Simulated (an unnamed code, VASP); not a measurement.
## InAs in two plane-wave programs

Aim: how closely do two programs agree when they are given the same cell, functional and k mesh? The cell is taken from a series of runs on this material, whose earlier steps may have relaxed, scaled, displaced or heated it; both programs get it as it stands.

Calculated with the unnamed code; plane waves, with VASP 6.6.1 beside it; PBEsol.

**1. Starting point**

Symmetry: Fm-3m, No. 225, cubic system. The conventional cell has a = 5.653 Å, b = 5.653 Å, c = 5.653 Å, α = 90.00°, β = 90.00°, γ = 90.00°. Nearest to In lie 6 As at 2.83 Å. Nearest to As lie 6 In at 2.83 Å. Farther neighbours are not listed.

Structure file:

```xyz
2
Lattice="0.0000 2.8266 2.8266 2.8266 0.0000 2.8266 2.8266 2.8266 0.0000" Properties=species:S:1:pos:R:3 pbc="T T T"
In    2.8266    2.8266    2.8266
As    0.0000    0.0000    0.0000
```

**2. VASP: relaxation of cell and atoms, PBEsol**

The relaxed volume is the usual yardstick between codes: in a stiff, nearly cubic crystal its relative difference is about their pressure difference at one cell divided by the bulk modulus.

Lines of VASP's logs that name or quote its potential files are left out.

INCAR reads:

```
SYSTEM = InAs
PREC = Accurate
ENCUT = 500
EDIFF = 1E-07
NELM = 120
ISMEAR = 1
SIGMA = 0.2
LREAL = .FALSE.
ALGO = Normal
GGA = PS
NBANDS = 15
LORBIT = 11
LWAVE = .FALSE.
LCHARG = .FALSE.
ISIF = 3
IBRION = 2
NSW = 80
EDIFFG = -0.005
LASPH = .TRUE.
GGA_COMPAT = .FALSE.
NELMIN = 4
KPAR = 2
```

POSCAR reads:

```
InAs
1.0
    0.0000000000      2.8265780000      2.8265780000
    2.8265780000      0.0000000000      2.8265780000
    2.8265780000      2.8265780000      0.0000000000
In As
1 1
Direct
    0.5000000000      0.5000000000      0.5000000000
    0.0000000000      0.0000000000      0.0000000000
```

KPOINTS reads:

```
Automatic mesh
0
Gamma
12 12 12
0 0 0
```

The projector-augmented-wave data sets are In_d and As (PBE family, release 64).

Run with:

```console
$ mpirun -np 2 vasp_std
```

Numbers of over 12 decimals in the logs are rounded to 6 here.

Output:

```text
[banner, memory and clock lines left out]
running    2 mpi-ranks, on    1 nodes
 distrk:  each k-point on    1 cores,    2 groups
 distr:  one band on    1 cores,    1 groups

 POSCAR found type information on POSCAR InAs
 POSCAR found :  2 types and       2 ions
|                                                                             |
|               ----> ADVICE to this user running VASP <----                  |
|                                                                             |
|     You enforced a specific xc type in the INCAR file but a different       |
|     [... a line on the potential file left out ...]
|     I HOPE YOU KNOW WHAT YOU ARE DOING!                                     |
|                                                                             |

 LDA part: xc-table for (Slater+PW92), standard interpolation
 POSCAR, INCAR and KPOINTS ok, starting setup
 FFT: planning ... GRIDC
 FFT: planning ... GRID_SOFT
 FFT: planning ... GRID
 WAVECAR not read
 entering main loop
       N       E                     dE             d eps       ncg     rms          rms(c)
DAV:   1     0.101137682858E+03    0.10114E+03   -0.87996E+03  2174   0.140E+03
DAV:   2    -0.239518331646E+01   -0.10353E+03   -0.99780E+02  2300   0.300E+02
DAV:   3    -0.829172487062E+01   -0.58965E+01   -0.58323E+01  2860   0.699E+01
DAV:   4    -0.841182131621E+01   -0.12010E+00   -0.12004E+00  2503   0.107E+01
DAV:   5    -0.841688811303E+01   -0.50668E-02   -0.50667E-02  3251   0.205E+00    0.396E+00
DAV:   6    -0.822211729322E+01    0.19477E+00   -0.34432E-01  3082   0.117E+01    0.209E+00
DAV:   7    -0.821067181306E+01    0.11445E-01   -0.55296E-02  3253   0.266E+00    0.657E-01
DAV:   8    -0.820900052132E+01    0.16713E-02   -0.43167E-03  2978   0.935E-01    0.162E-01
DAV:   9    -0.820890480382E+01    0.95718E-04   -0.48264E-04  3050   0.353E-01    0.833E-02
DAV:  10    -0.820889695151E+01    0.78523E-05   -0.30022E-05  3077   0.603E-02    0.537E-02
DAV:  11    -0.820889517087E+01    0.17806E-05   -0.35921E-06  3261   0.214E-02    0.172E-02
DAV:  12    -0.820889450581E+01    0.66505E-06   -0.15294E-06  2800   0.227E-02    0.468E-03
DAV:  13    -0.820889444391E+01    0.61905E-07   -0.81536E-08  1666   0.253E-03
   1 F= -.82088944E+01 E0= -.82081536E+01  d E =-.820889E+01
 curvature:   0.00 expect dE= 0.000E+00 dE for cont linesearch  0.000E+00
 trial: gam= 0.00000 g(F)=  0.284E-59 g(S)=  0.364E-04 ort = 0.000E+00 (trialstep = 0.100E+01)
 search vector abs. value=  0.364E-04
 bond charge predicted
       N       E                     dE             d eps       ncg     rms          rms(c)
DAV:   1    -0.820932580321E+01   -0.43130E-03   -0.10112E-02  2776   0.193E+00    0.128E-01
DAV:   2    -0.820897267333E+01    0.35313E-03   -0.70011E-04  2727   0.588E-01    0.468E-02
DAV:   3    -0.820891238326E+01    0.60290E-04   -0.16673E-04  2888   0.261E-01    0.232E-02
DAV:   4    -0.820891112196E+01    0.12613E-05   -0.63028E-06  2321   0.224E-02    0.150E-02
DAV:   5    -0.820890948979E+01    0.16322E-05   -0.54337E-07  3102   0.846E-03    0.660E-03
DAV:   6    -0.820890877899E+01    0.71080E-06   -0.23653E-07  2634   0.528E-03    0.968E-04
DAV:   7    -0.820890883323E+01   -0.54238E-07   -0.19884E-08  1248   0.176E-03
   2 F= -.82089088E+01 E0= -.82081671E+01  d E =-.143893E-04
 trial-energy change:   -0.000014  1 .order   -0.000014   -0.000036    0.000009
 step:   0.8164(harm=  0.8035)  dis= 0.00000  next Energy=    -8.208910 (dE=-0.152E-04)
 reached required accuracy - stopping structural energy minimisation
```

Parts of OUTCAR (step 2):

```text
ion  position               nearest neighbor table
   1  0.500  0.500  0.500-   2 2.83   2 2.83   2 2.83   2 2.83   2 2.83   2 2.83
   2  0.000  0.000  0.000-   1 2.83   1 2.83   1 2.83   1 2.83   1 2.83   1 2.83

  LATTYP: Found a face centered cubic cell.
 ALAT       =     5.6531560000

 Subroutine GETGRP returns: Found 48 space group operations
 (whereof 48 operations were pure point group operations)

The static configuration has the point symmetry O_h .

 Found     72 irreducible k-points:

   k-points           NKPTS =     72   k-points in BZ     NKDIM =     72   number of bands    NBANDS=     15

   dimension x,y,z NGX =    30 NGY =   30 NGZ =   30
   dimension x,y,z NGXF=    60 NGYF=   60 NGZF=   60

   ENCUT  =  500.0 eV  36.75 Ry    6.06 a.u.   7.29  7.29  7.29*2*pi/ulx,y,z

   NELECT =      18.0000    total number of electrons

 k-points in reciprocal lattice and weights: Automatic mesh
   0.00000000  0.00000000  0.00000000       0.001
   0.08333333  0.00000000  0.00000000       0.005
   0.16666667  0.00000000  0.00000000       0.005
   0.25000000  0.00000000  0.00000000       0.005
   0.33333333  0.00000000  0.00000000       0.005
   0.41666667  0.00000000  0.00000000       0.005
   0.50000000  0.00000000  0.00000000       0.002
   0.08333333  0.08333333  0.00000000       0.003
   0.16666667  0.08333333  0.00000000       0.014
[...]
-0.33333333  0.50000000  0.16666667       0.007
  -0.25000000  0.50000000  0.25000000       0.003

 average (electrostatic) potential at core
       1 -94.4948       2 -47.6868

 E-fermi :   6.3086

 k-point     1 :       0.0000    0.0000    0.0000
  band No.  band energies     occupation
    ...
      6      -6.1090      2.00000
      7       6.0139      2.05763
      8       6.1412      1.99787
      9       6.1412      1.99787
     10       6.1412      1.99787
     11      13.5548      0.00000
     12      13.5548      0.00000
     13      13.5548      0.00000
     14      14.0710      0.00000
     15      14.0710      0.00000

 k-point     2 :       0.0833    0.0000    0.0000
  band No.  band energies     occupation
    ...
      5      -7.9135      2.00000
      6      -6.0282      2.00000
      7       4.7180      2.00000
      8       6.1544      1.96449
      9       6.1544      1.96449
     10       7.3040     -0.00000
     11      12.8028      0.00000
     12      13.2235      0.00000
     13      13.2235      0.00000
     14      13.9570      0.00000
    ...

 k-point     3 :       0.1667    0.0000    0.0000
  band No.  band energies     occupation
    ...
      5      -7.9020      2.00000
      6      -5.7900      2.00000
      7       3.3312      2.00000
      8       6.1986      1.79240
      9       6.1986      1.79240
     10       8.2252     -0.00000
     11      12.0308      0.00000
     12      12.2101      0.00000
     13      12.2101      0.00000
     14      13.9032      0.00000
    ...

  Total       -0.0054814     -0.0054814     -0.0054814      0.0000000      0.0000000     -0.0000000
  in kB       -0.1941250     -0.1941250     -0.1941250      0.0000000      0.0000000     -0.0000000
  external PRESSURE =      -0.1941250 kB  Pullay stress =       0.0000000 kB

  energy-cutoff  :      500.00
  volume of cell :       45.24
      direct lattice vectors                 reciprocal lattice vectors
    -0.000000000  2.828106653  2.828106653    -0.176796727  0.176796727  0.176796727
     2.828106653  0.000000000  2.828106653     0.176796727 -0.176796727  0.176796727
     2.828106653  2.828106653  0.000000000     0.176796727  0.176796727 -0.176796727

 POSITION                                       TOTAL-FORCE (eV/Angst)
 -----------------------------------------------------------------------------------
      2.82811      2.82811      2.82811        -0.000000     -0.000000     -0.000000
      2.82811      0.00000      2.82811         0.000000      0.000000      0.000000
 -----------------------------------------------------------------------------------
    total drift:                                0.000000      0.000000      0.000000

  FREE ENERGIE OF THE ION-ELECTRON SYSTEM (eV)
  ---------------------------------------------------
  free  energy   TOTEN  =        -8.2089088332 eV

  energy  without entropy=       -8.2066836311  energy(sigma->0) =       -8.20816710

 reached required accuracy - stopping structural energy minimisation

 total charge
# of ion       s       p       d       tot
------------------------------------------
    1        0.872   0.601   9.887  11.359
    2        1.264   1.458   0.027   2.749
--------------------------------------------------
tot          2.136   2.058   9.914  14.108

[... 3 further parts left out ...]
```

**3. The unnamed code: relaxation of cell and atoms, PBEsol**

The unnamed code runs on its PAW soft_1 files.

The same cell, functional, mesh and smearing now go to the unnamed code, which takes its cutoff from its data sets.

input.yaml reads:

```yaml
crystal:
  lattice:
    - [0.0, 2.8265777976, 2.8265777976]
    - [2.8265777976, 0.0, 2.8265777976]
    - [2.8265777976, 2.8265777976, 0.0]
  atoms:
    - { symbol: In, position: [0.5, 0.5, 0.5] }
    - { symbol: As, position: [0.0, 0.0, 0.0] }
kpoints:
  mp_grid: { grid: [12, 12, 12] }
hamiltonian:
  xc: pbesol
  pseudopotentials: { kind: paw, paw: { folder: soft_1 }, xc_functional: pbe }
scf:
  occupations: { method: methfessel_paxton, width: 0.2 }
output:
  forces: true
  stress: true
  eigenvalues: true
relax:
  adjacent_minimum: "off"
  f_tol: 0.001
  max_steps: 60
  cell: { stress_tol: 0.01 }
```

Run with:

```console
$ dft run input.yaml --threads 4 --pin off --max-ram 10240MiB --backend cpu --events-out ev --progress --plain --runs-dir out
```

Output:

```text
Engine: dft, aarch64-unknown-linux-gnu
Pseudopotentials: kind: paw
Pseudopotential: In, paw, valence charge 13, recommended cutoff 420 eV (normal), soft_1/In.paw
Pseudopotential: As, paw, valence charge 15, recommended cutoff 420 eV (normal), soft_1/As.paw
Functional definition: PBEsol
  exchange = pbesol_x
  correlation = pbesol_c
Crystal: 2 atoms, lattice volume = 45.166 Å³
Basis set: ecut = 420 eV, 893 PW (Γ), exchange–correlation on 54×54×54 points (8 copies of the dense FFT grid, shifted against one another)
Bands: 18, of which v1, the nominal top of the filled ones, is band 14 counted from 1 (13 counted from 0)
Symmetry: 48 space group operations
Space group: Fm-3m (ITA 225), of the structure as read, at distance tolerance 3.6e-5 Å
k-points: 72 of 1728
Non-local potential: In, projectors of the file, l = 0: 2, l = 1: 2, l = 2: 2, l = 3: 1
Non-local potential: As, projectors of the file, l = 0: 2, l = 1: 2, l = 2: 3, l = 3: 1
PAW form: soft (Blöchl's): semilocal exchange-correlation on the pseudo side does not see the compensation charge
PAW frozen core: In, regenerated for the run's functional, and the local potential with it (the file was generated under x = pbe(κ = 0.804, μ = 0.219515), c = pbe(β = 0.066725))
PAW frozen core: As, regenerated for the run's functional, and the local potential with it (the file was generated under x = pbe(κ = 0.804, μ = 0.219515), c = pbe(β = 0.066725))
PAW one-centre angular grid: In, 590 points (default); XC on 64 Gauss nodes
PAW one-centre angular grid: As, 590 points (default); XC on 64 Gauss nodes
Initial density: superposition of atomic densities (chi_scale 0.1, normalization cell, long waves kept (reshape's long-wave potential 0.00 eV rms))
Initial wavefunctions: pseudopotential atomic-orbital guess
Functional: x = pbesol(κ = 0.804, μ = 0.123457), c = pbesol(β = 0.046)
SCF iter   1: F=—  HF=-10338.661402 eV  |F-HF|=—  |Δ(HF+E_count)|=         —  Δρ=2.36e-2  dr2=1.53e-1  ethr=3.10e-3  ⟨swp⟩=5.2  Hψ=6421  notcnv=0
preconditioner: auto → Kerker (q_TF=auto, 2.519 Å⁻¹)  [metal: Δε(μ)=0.032 eV  Ē_g=14.739 eV  σ=0.200 eV  W_gap=0.14  n_scr=14 (ndim 8)  ℏωp=23.4 eV  f_vac=0.000  D(μ)=1.35/eV (n_scr^D=14)]
SCF iter   2: F=—  HF=-10338.629998 eV  |F-HF|=—  |Δ(HF+E_count)|=   3.14e-2  S|Δr|=    0.00e0  Δρ=1.46e-2  dr2=5.97e-2  ethr=5.48e-4  ⟨swp⟩=2.0  Hψ=2103  notcnv=0
SCF iter   3: F=—  HF=-10338.616108 eV  |F-HF|=—  |Δ(HF+E_count)|=   1.39e-2  S|Δr|=    0.00e0  Δρ=1.91e-3  dr2=1.28e-3  ethr=2.13e-4  ⟨swp⟩=3.0  Hψ=2462  notcnv=0
SCF iter   4: F=—  HF=-10338.615726 eV  |F-HF|=—  |Δ(HF+E_count)|=   3.82e-4  S|Δr|=    0.00e0  Δρ=8.92e-4  dr2=3.33e-4  ethr=4.55e-6  ⟨swp⟩=2.0  Hψ=2304  notcnv=0
SCF iter   5: F=—  HF=-10338.615839 eV  |F-HF|=—  |Δ(HF+E_count)|=   1.13e-4  S|Δr|=    0.00e0  Δρ=2.59e-4  dr2=3.01e-5  ethr=1.19e-6  ⟨swp⟩=2.0  Hψ=2241  notcnv=0
SCF iter   6: F=—  HF=-10338.615853 eV  |F-HF|=—  |Δ(HF+E_count)|=   1.38e-5  S|Δr|=    0.00e0  Δρ=7.81e-5  dr2=3.80e-6  ethr=1.07e-7  ⟨swp⟩=2.5  Hψ=2279  notcnv=0
SCF iter   7: F=—  HF=-10338.615855 eV  |F-HF|=—  |Δ(HF+E_count)|=   1.67e-6  S|Δr|=    0.00e0  Δρ=1.92e-5  dr2=2.73e-7  ethr=1.36e-8  ⟨swp⟩=3.0  Hψ=2035  notcnv=0
SCF iter   8: F=-10338.615855 eV  HF=-10338.615855 eV  |F-HF|=1.55e-8  |Δ(HF+E_count)|=  5.91e-10  S|Δr|=    0.00e0  Δρ=3.70e-6  dr2=6.23e-9  ethr=3.57e-10  ⟨swp⟩=5.0  Hψ=5848  notcnv=0
SCF 1 converged in 8 iterations: F = -10338.615855 eV  dr2 = 6.23e-9
  greatest PAW one-centre occupation: 0.999 electrons in one spin orbital (limit 2), on the As atom at site 1 (counted from 0), in its partial waves of l = 2
relax step   1: F+E_penalty+E_count = -10338.61585487 eV  Δ(F+E_penalty+E_count) = +0.000e0 eV  max|allowed force component| = 4.225e-29 eV/Å  Δτ_max = 0.0000 Å  P = -0.037 GPa  Ω = 45.166 Å³  (8 SCF iters, dr2 threshold 1.00e-7 eV, accepted)
[...]
relax step   2: F+E_penalty+E_count = -10338.61586198 eV  Δ(F+E_penalty+E_count) = -7.110e-6 eV  max|allowed force component| = 1.178e-28 eV/Å  Δτ_max = 0.0000 Å  P = +0.032 GPa  Ω = 45.122 Å³  energy of the carried Pulay correction = +6.376e-6 eV  (4 SCF iters, dr2 threshold 3.47e-9 eV, accepted)
[...]
relax step   3: F+E_penalty+E_count = -10338.61586106 eV  Δ(F+E_penalty+E_count) = +9.193e-7 eV  max|allowed force component| = 8.967e-29 eV/Å  Δτ_max = 0.0000 Å  P = -0.000 GPa  Ω = 45.143 Å³  energy of the carried Pulay correction = +3.423e-6 eV  (4 SCF iters, dr2 threshold 2.59e-9 eV, accepted)
[...]
relax step   4: F+E_penalty+E_count = -10338.61586012 eV  Δ(F+E_penalty+E_count) = +9.417e-7 eV  max|allowed force component| = 1.386e-28 eV/Å  Δτ_max = 0.0000 Å  P = -0.000 GPa  Ω = 45.143 Å³  stress off target by 1.59e-4 GPa  SCF on the basis re-selected at this cell (its energy is not comparable with the rows above)  (6 SCF iters)
basis re-selected at this cell: Δ(F+E_penalty+E_count) = +9.417e-7 eV, ΔP = -0.000 GPa vs the last step (what re-selecting the basis moved, of the pressure what is left beyond the Pulay correction that the steps carried, after the strain that the cell walked since its last selection, with what the two solves' SCF thresholds leave and, on support functions, any second-order correction that the steps lacked; it is no m [...]
SCF converged after 6 iterations
Stability not checked: this state was not tested for a lower state beside it, because cold or Methfessel-Paxton smearing, or corrected tetrahedra, fill the levels in a way that the test cannot read (fill_not_monotonic; see scf.lower_state_search)
Free energy (F): -10338.615860 eV
Harris-Foulkes:  -10338.615860 eV  (|F-HF|=3.64e-12)
Internal energy: -10338.613697 eV  (E = F + TS)
E sigma→0 (E₀):  -10338.615319 eV
Entropy (-TS):   -0.002163 eV (-1.082 meV/atom)
Fermi energy:    10.220747 eV
Step filling:    the computed levels leave a gap of 0.0030 eV = 0.0 smearing widths at the electron count; against every level under it full and every level over it empty, smearing changes F+E_penalty+E_count by -1.314 meV and its σ→0 estimate by -0.773 meV
--- Per-component energies (eV) ---
  E_band       = -246.282944
  E_kinetic    = 316.065514
  E_local      = -2913.352167  (includes V_loc(G=0)·N_el)
  E_nonlocal   = -63.350003
  E_hartree    = 1483.966333
  E_xc         = -211.988047
  E_vxc        = -163.779761  (∫ρ·V_xc dr)
  E_paw        = -6108.725579  (= ΣΔE_a)
  E_vpaw       = -389.799310  (= ΣTr[D̂ρ^β])
  E_aug_tail   = 0.000099  (compensation charges beyond the density's cutoff)
  E_ewald      = -2842.432181
  E_core_change = 1.202334  (= ΣΔE_core)
  E_smearing   = -0.002163  (= −TS)
  E_closure    = 0.000000  (closes the sum)
  Σ components = -10338.615860   (vs F -10338.615860, Δ=0.00e0)
--- Forces (eV/Å), atoms counted from 1 ---
  atom   1  In     0.00000000    -0.00000000    -0.00000000
  atom   2  As    -0.00000000     0.00000000    -0.00000000
  max |Σ_I F_I| component: 2.78e-28 eV/Å
--- Stress (GPa, compression-positive) ---
       -0.000159      -0.000000      -0.000000
       -0.000000      -0.000159      -0.000000
       -0.000000      -0.000000      -0.000159
  P = ⅓ Tr σ = -0.0002 GPa (-0.002 kbar)
--- Band table (eV; the first three rows and the last of 72) ---
  k-point 0: bands = [... 10 lower, -2.2142, 9.9316, 10.0504, 10.0504, 10.0504, 17.4902, 17.4902, 17.4902]
  k-point 1: bands = [... 10 lower, -2.1333, 8.6299, 10.0637, 10.0637, 11.2192, 16.7285, 17.1523, 17.1523]
  k-point 2: bands = [... 10 lower, -1.8947, 7.2414, 10.1081, 10.1081, 12.1421, 15.9530, 16.1367, 16.1367]
  k-point 71: bands = [... 10 lower, 0.6699, 5.3405, 6.2940, 6.2940, 12.6518, 14.4537, 17.1359, 17.1359]
--- Relaxed structure (3 steps of the walk, 3 accepted, 1 SCFs on fresh bases) ---
  F+E_penalty+E_count = -10338.61586012 eV   max|allowed force component| = 1.386e-28 eV/Å   (the final SCF, on the basis selected at the relaxed cell)
  cell:  # Å, volume = 45.1425 Å³
    - [0, 2.826085, 2.826085]
    - [2.826085, 0, 2.826085]
    - [2.826085, 2.826085, 0]
  atoms:
    - { symbol: In, position: [0.500000, 0.500000, 0.500000] }
    - { symbol: As, position: [0, 0, 0] }
```

Elapsed: 3.2 s, on 4 threads of Arm Neoverse V2, shared host; peak memory 0.38 GiB.

**4. Differences**

Known differences besides the potentials themselves: the data sets hold 28 valence electrons in the unnamed code (on its PAW soft_1 files) and 18 in VASP; the cutoff is 420 eV in the unnamed code and 500 eV in VASP; the unnamed code makes its cores anew for this functional, VASP keeps those of its PBE data sets; the unnamed code adds a Pulay correction to the stress that steers its cell, VASP none. Total energies have different zeros and are not compared.

Both answers:

```
                                         quantity  unnamed  VASP  difference
                                      volume (Å³)   45.14  45.24     -0.21 %
edge a after relaxation, in the typed setting (Å)   3.997  3.999     -0.07 %
```

**5. Outcome**

| Item | Value |
| --- | --- |
| difference in volume (relaxation of cell and atoms, PBEsol) | -0.21 % |

The difference in volume is -0.21 % (relaxation of cell and atoms, PBEsol), within the 1.2 % picked in this series as the mark of a large difference, as far as the stopping tolerances let one tell. The data sets hold unlike numbers of valence electrons (28 in the unnamed code and 18 in VASP), so part of the differences may come from the potentials. 1 further pair of this series is not shown here. Such differences can come from data sets, numerical settings and the points named under the comparisons, not from the functional's error against experiment.

[Lines on the potential files, build, host, timing and source positions are cut from VASP's logs without a mark.]

[Logs are printed without paths, hosts, clocks, repeated set-up lines and the standing remarks that a program may print on its own settings, such as how far it seeks lower states.]

[Hosts, paths, dates, database ids (printed as entryN), source tags and the programs' standing remarks are cut or masked in the printed files.]

[VASP runs that did not converge can be left out without a line of their own.]
